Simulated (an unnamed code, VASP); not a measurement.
# Cross-check of TaSe2 between VASP and the unnamed code

Wanted: the spread between two codes on one cell, functional and k mesh. The cell is taken from a series of runs on this material, whose earlier steps may have relaxed, scaled, displaced or heated it; both programs get it as it stands.

Program: the unnamed code. Level of theory: plane waves, with VASP 6.6.1 beside it; single point at LDA. Results are calculated unless marked as measured.

**1. Starting point**

The cell holds 3 atoms: 2 Se and 1 Ta. Its edges and angles: a = 3.437 Å, b = 3.437 Å, c = 18.202 Å, α = 90.0°, β = 90.0°, γ = 120.0°. It derives from TaSe2. As first built, before any earlier steps moved the atoms (in the runner's words): kind sheets cut from a layered crystal; sheets 1. Vacuum lies along c.

Coordinates:

```cif
data_structure
_symmetry_space_group_name_H-M 'P 1'
_symmetry_Int_Tables_number 1
_cell_length_a 3.4370
_cell_length_b 3.4370
_cell_length_c 18.2017
_cell_angle_alpha 90.000
_cell_angle_beta 90.000
_cell_angle_gamma 120.000
_cell_volume 186.21
loop_
_atom_site_label
_atom_site_type_symbol
_atom_site_fract_x
_atom_site_fract_y
_atom_site_fract_z
_atom_site_occupancy
Se1 Se 0.33333 0.66667 0.58995 1
Se2 Se 0.00000 0.00000 0.41005 1
Ta3 Ta 0.66667 0.33333 0.50000 1
```

**2. VASP: single point, LDA**

With cell and atoms fixed, the geometry can't cause a difference; cores, projectors, grids and the points listed under the comparison can.

Lines of VASP's logs that name or quote its potential files are left out.

File INCAR:

```
SYSTEM = TaSe2
PREC = Accurate
ENCUT = 520
EDIFF = 1E-06
NELM = 100
ISMEAR = 0
SIGMA = 0.05
LREAL = .FALSE.
ALGO = Normal
GGA = CA
NBANDS = 20
ISPIN = 2
MAGMOM = 0 0 0
LMAXMIX = 4
LORBIT = 11
LWAVE = .FALSE.
LCHARG = .FALSE.
KPAR = 2
ISIF = 0
LDIPOL = .TRUE.
IDIPOL = 3
DIPOL = 0.5 0.5 0.5
LVHAR = .TRUE.
```

File POSCAR:

```
TaSe2
1.0
    3.4370000000      0.0000000000      0.0000000000
   -1.7185000000      2.9765293130      0.0000000000
    0.0000000000      0.0000000000     18.2016666666
Se Ta
2 1
Direct
    0.3333333330      0.6666666670      0.5899512586
    0.0000000000      0.0000000000      0.4100487414
    0.6666666670      0.3333333330      0.5000000000
```

File KPOINTS:

```
Automatic mesh
0
Gamma
9 9 1
0 0 0
```

The projector-augmented-wave data sets are Se_GW and Ta_sv_GW (LDA family, release 64).

Started as:

```console
$ mpirun -np 2 vasp_std
```

Numbers of over 12 decimals in the logs are rounded to 6 here.

What it wrote:

```text
[banner, memory and clock lines left out]
running    2 mpi-ranks, on    1 nodes
 distrk:  each k-point on    1 cores,    2 groups
 distr:  one band on    1 cores,    1 groups

 POSCAR found type information on POSCAR SeTa
 POSCAR found :  2 types and       3 ions
 LDA part: xc-table for (Slater(with rela. corr.)+CA(PZ))
 , standard interpolation
 POSCAR, INCAR and KPOINTS ok, starting setup
 FFT: planning ... GRIDC
 FFT: planning ... GRID_SOFT
 FFT: planning ... GRID
 WAVECAR not read
 entering main loop
       N       E                     dE             d eps       ncg     rms          rms(c)
DAV:   1     0.194591003884E+03    0.19459E+03   -0.11684E+04  1176   0.962E+02
DAV:   2    -0.878273806894E+01   -0.20337E+03   -0.19973E+03  1376   0.239E+02
DAV:   3    -0.279075831186E+02   -0.19125E+02   -0.19037E+02  1540   0.761E+01
DAV:   4    -0.281679936434E+02   -0.26041E+00   -0.26000E+00  1344   0.917E+00
DAV:   5    -0.281737558814E+02   -0.57622E-02   -0.57619E-02  1480   0.102E+00    0.565E+01
DAV:   6    -0.261182151787E+02    0.20555E+01   -0.91678E+00  1016   0.128E+01    0.729E+01
DAV:   7    -0.280498872949E+02   -0.19317E+01   -0.43543E+00  1180   0.861E+00    0.126E+02
DAV:   8    -0.260261442626E+02    0.20237E+01   -0.79536E+00  1152   0.138E+01    0.617E+01
DAV:   9    -0.258825096684E+02    0.14363E+00   -0.18893E+00  1136   0.559E+00    0.261E+01
DAV:  10    -0.258917295822E+02   -0.92199E-02   -0.93444E-02  1184   0.147E+00    0.573E+00
DAV:  11    -0.258838520789E+02    0.78775E-02   -0.41999E-02  1300   0.913E-01    0.281E+00
DAV:  12    -0.258840532980E+02   -0.20122E-03   -0.31483E-03  1228   0.351E-01    0.151E+00
DAV:  13    -0.258838532326E+02    0.20007E-03   -0.10904E-03  1200   0.152E-01    0.383E-01
DAV:  14    -0.258840133514E+02   -0.16012E-03   -0.71681E-05  1260   0.421E-02    0.313E-02
[...]
DAV:  19    -0.258845958419E+02   -0.26219E-04   -0.13992E-06  1080   0.358E-03    0.483E-02
DAV:  20    -0.258846214422E+02   -0.25600E-04   -0.37997E-06  1180   0.497E-03    0.748E-03
DAV:  21    -0.258846580277E+02   -0.36586E-04   -0.14612E-06  1040   0.362E-03    0.144E-02
DAV:  22    -0.258846739461E+02   -0.15918E-04   -0.39378E-07  1088   0.184E-03    0.906E-03
DAV:  23    -0.258846850181E+02   -0.11072E-04   -0.36558E-07  1048   0.178E-03    0.217E-03
DAV:  24    -0.258846900673E+02   -0.50492E-05   -0.15416E-07  1040   0.103E-03    0.201E-03
DAV:  25    -0.258846931729E+02   -0.31056E-05   -0.13418E-07   972   0.897E-04    0.123E-03
DAV:  26    -0.258846939885E+02   -0.81559E-06   -0.26154E-08   984   0.396E-04
   1 F= -.25884694E+02 E0= -.25882123E+02  d E =-.514167E-02  mag=     0.0000
```

Parts of OUTCAR (step 2):

```text
ion  position               nearest neighbor table
   1  0.333  0.667  0.590-   3 2.57   3 2.57   3 2.57
   2  0.000  0.000  0.410-   3 2.57   3 2.57   3 2.57
   3  0.667  0.333  0.500-   1 2.57   2 2.57   1 2.57   2 2.57   2 2.57   1 2.57

  LATTYP: Found a hexagonal cell.
 ALAT       =     3.4370000000
 C/A-ratio  =     5.2958006013

 Subroutine GETGRP returns: Found 12 space group operations
 (whereof  6 operations were pure point group operations)

The static configuration has the point symmetry C_3v.
 The point group associated with its full space group is D_3d.

 Found     12 irreducible k-points:

   k-points           NKPTS =     12   k-points in BZ     NKDIM =     12   number of bands    NBANDS=     20

   dimension x,y,z NGX =    28 NGY =   28 NGZ =  140
   dimension x,y,z NGXF=    56 NGYF=   56 NGZF=  280

   ENCUT  =  520.0 eV  38.22 Ry    6.18 a.u.   6.39  6.39 33.84*2*pi/ulx,y,z

   NELECT =      25.0000    total number of electrons

 k-points in reciprocal lattice and weights: Automatic mesh
   0.00000000  0.00000000  0.00000000       0.012
   0.11111111  0.00000000  0.00000000       0.074
   0.22222222  0.00000000  0.00000000       0.074
   0.33333333  0.00000000  0.00000000       0.074
   0.44444444  0.00000000  0.00000000       0.074
   0.11111111  0.11111111  0.00000000       0.074
   0.22222222  0.11111111  0.00000000       0.148
   0.33333333  0.11111111  0.00000000       0.148
   0.44444444  0.11111111  0.00000000       0.074
   0.22222222  0.22222222  0.00000000       0.074
   0.33333333  0.22222222  0.00000000       0.148
   0.33333333  0.33333333  0.00000000       0.025

 dipolmoment           0.000000      0.000000      0.000000 electrons x Angstroem

 average (electrostatic) potential at core
       1 -65.6479       2 -65.6479       3 -94.5977

 E-fermi :  -1.0941

 spin component 1
 k-point     1 :       0.0000    0.0000    0.0000
  band No.  band energies     occupation
    ...
      6     -14.6243      1.00000
      7      -7.1612      1.00000
      8      -4.2070      1.00000
      9      -4.2070      1.00000
     10      -3.5478      1.00000
     11      -1.0239      0.02348
     12      -1.0239      0.02348
     13      -0.9646      0.00012
     14      -0.8896      0.00000
     15      -0.8896      0.00000
    ...

 k-point     2 :       0.1111    0.0000    0.0000
  band No.  band energies     occupation
    ...
      8      -4.8628      1.00000
      9      -4.1278      1.00000
     10      -3.0749      1.00000
     11      -2.5577      1.00000
     12      -1.8689      1.00000
     13      -1.0471      0.09194
     14      -0.1979      0.00000
     15      -0.0525      0.00000
     16       2.3201      0.00000
     17       3.0082      0.00000
    ...

 k-point     3 :       0.2222    0.0000    0.0000
  band No.  band energies     occupation
    ...
      9      -4.4804      1.00000
     10      -4.0395      1.00000
     11      -2.8942      1.00000
     12      -2.4589      1.00000
     13      -1.4833      1.00000
     14       0.2703      0.00000
     15       0.5441      0.00000
     16       2.0176      0.00000
     17       3.0307      0.00000
     18       4.1551      0.00000
    ...

 k-point     4 :       0.3333    0.0000    0.0000
  band No.  band energies     occupation
    ...
      9      -5.2526      1.00000
     10      -4.1873      1.00000
     11      -3.4232      1.00000
     12      -2.5557      1.00000
     13      -1.9703      1.00000
     14       0.8629      0.00000
     15       0.8952      0.00000
     16       2.8357      0.00000
     17       3.2505      0.00000
     18       4.3547      0.00000
    ...

 k-point     5 :       0.4444    0.0000    0.0000
  band No.  band energies     occupation
    ...
      9      -5.0714      1.00000
     10      -4.3713      1.00000
     11      -3.6767      1.00000
     12      -2.4852      1.00000
     13      -2.1825      1.00000
     14       1.1867      0.00000
     15       1.5888      0.00000
     16       3.1721      0.00000
     17       3.4089      0.00000
     18       3.7983      0.00000
    ...

 k-point     6 :       0.1111    0.1111    0.0000
  band No.  band energies     occupation
    ...
      8      -5.4028      1.00000
      9      -4.2454      1.00000
     10      -3.5868      1.00000
     11      -3.1410      1.00000
     12      -2.5074      1.00000
     13      -0.9601      0.00008
     14      -0.0785      0.00000
     15       0.4082      0.00000
     16       2.2820      0.00000
     17       2.5777      0.00000
    ...

  energy-cutoff  :      520.00
  volume of cell :      186.21
      direct lattice vectors                 reciprocal lattice vectors
     3.437000000  0.000000000  0.000000000     0.290951411  0.167980876  0.000000000
    -1.718500000  2.976529313  0.000000000     0.000000000  0.335961751  0.000000000
     0.000000000  0.000000000 18.201666667     0.000000000  0.000000000  0.054940024

 POSITION                                       TOTAL-FORCE (eV/Angst)
 -----------------------------------------------------------------------------------
     -0.00000      1.98435     10.73810         0.000000     -0.000000      0.024569
      0.00000      0.00000      7.46357        -0.000000      0.000000     -0.024569
      1.71850      0.99218      9.10083         0.000000      0.000000      0.000000
 -----------------------------------------------------------------------------------
    total drift:                               -0.000005      0.000003     -0.000001

  FREE ENERGIE OF THE ION-ELECTRON SYSTEM (eV)
  ---------------------------------------------------
  free  energy   TOTEN  =       -25.8846939885 eV

  energy  without entropy=      -25.8795523196  energy(sigma->0) =      -25.88212315

 vacuum level on the upper side and lower side of the slab         3.864         3.864

 total charge
# of ion       s       p       d       f       tot
--------------------------------------------------
    1        1.465   2.336   0.058   0.000   3.858
    2        1.465   2.336   0.058   0.000   3.858
    3        3.293   6.035   2.306   0.053  11.687
--------------------------------------------------
tot          6.222  10.707   2.421   0.053  19.403

 magnetization (x)
# of ion       s       p       d       f       tot
--------------------------------------------------
    1       -0.000   0.000   0.000   0.000  -0.000
    2       -0.000   0.000   0.000   0.000  -0.000
    3       -0.000   0.000   0.000   0.000  -0.000
--------------------------------------------------
tot         -0.000   0.000   0.000   0.000  -0.000

[... 3 further parts left out ...]
```

This run allows spin, but its moments start at zero, where symmetry between the spins tends to hold them. Its electron count is odd, so without a moment it is a metal by construction.

(Part 1 of 2 ends here.)

[Lines on the potential files, build, host, timing and source positions are cut from VASP's logs without a mark.]

[Logs are printed without paths, hosts, clocks, repeated set-up lines and the standing remarks that a program may print on its own settings, such as how far it seeks lower states.]

[Hosts, paths, dates, database ids (printed as entryN), source tags and the programs' standing remarks are cut or masked in the printed files.]
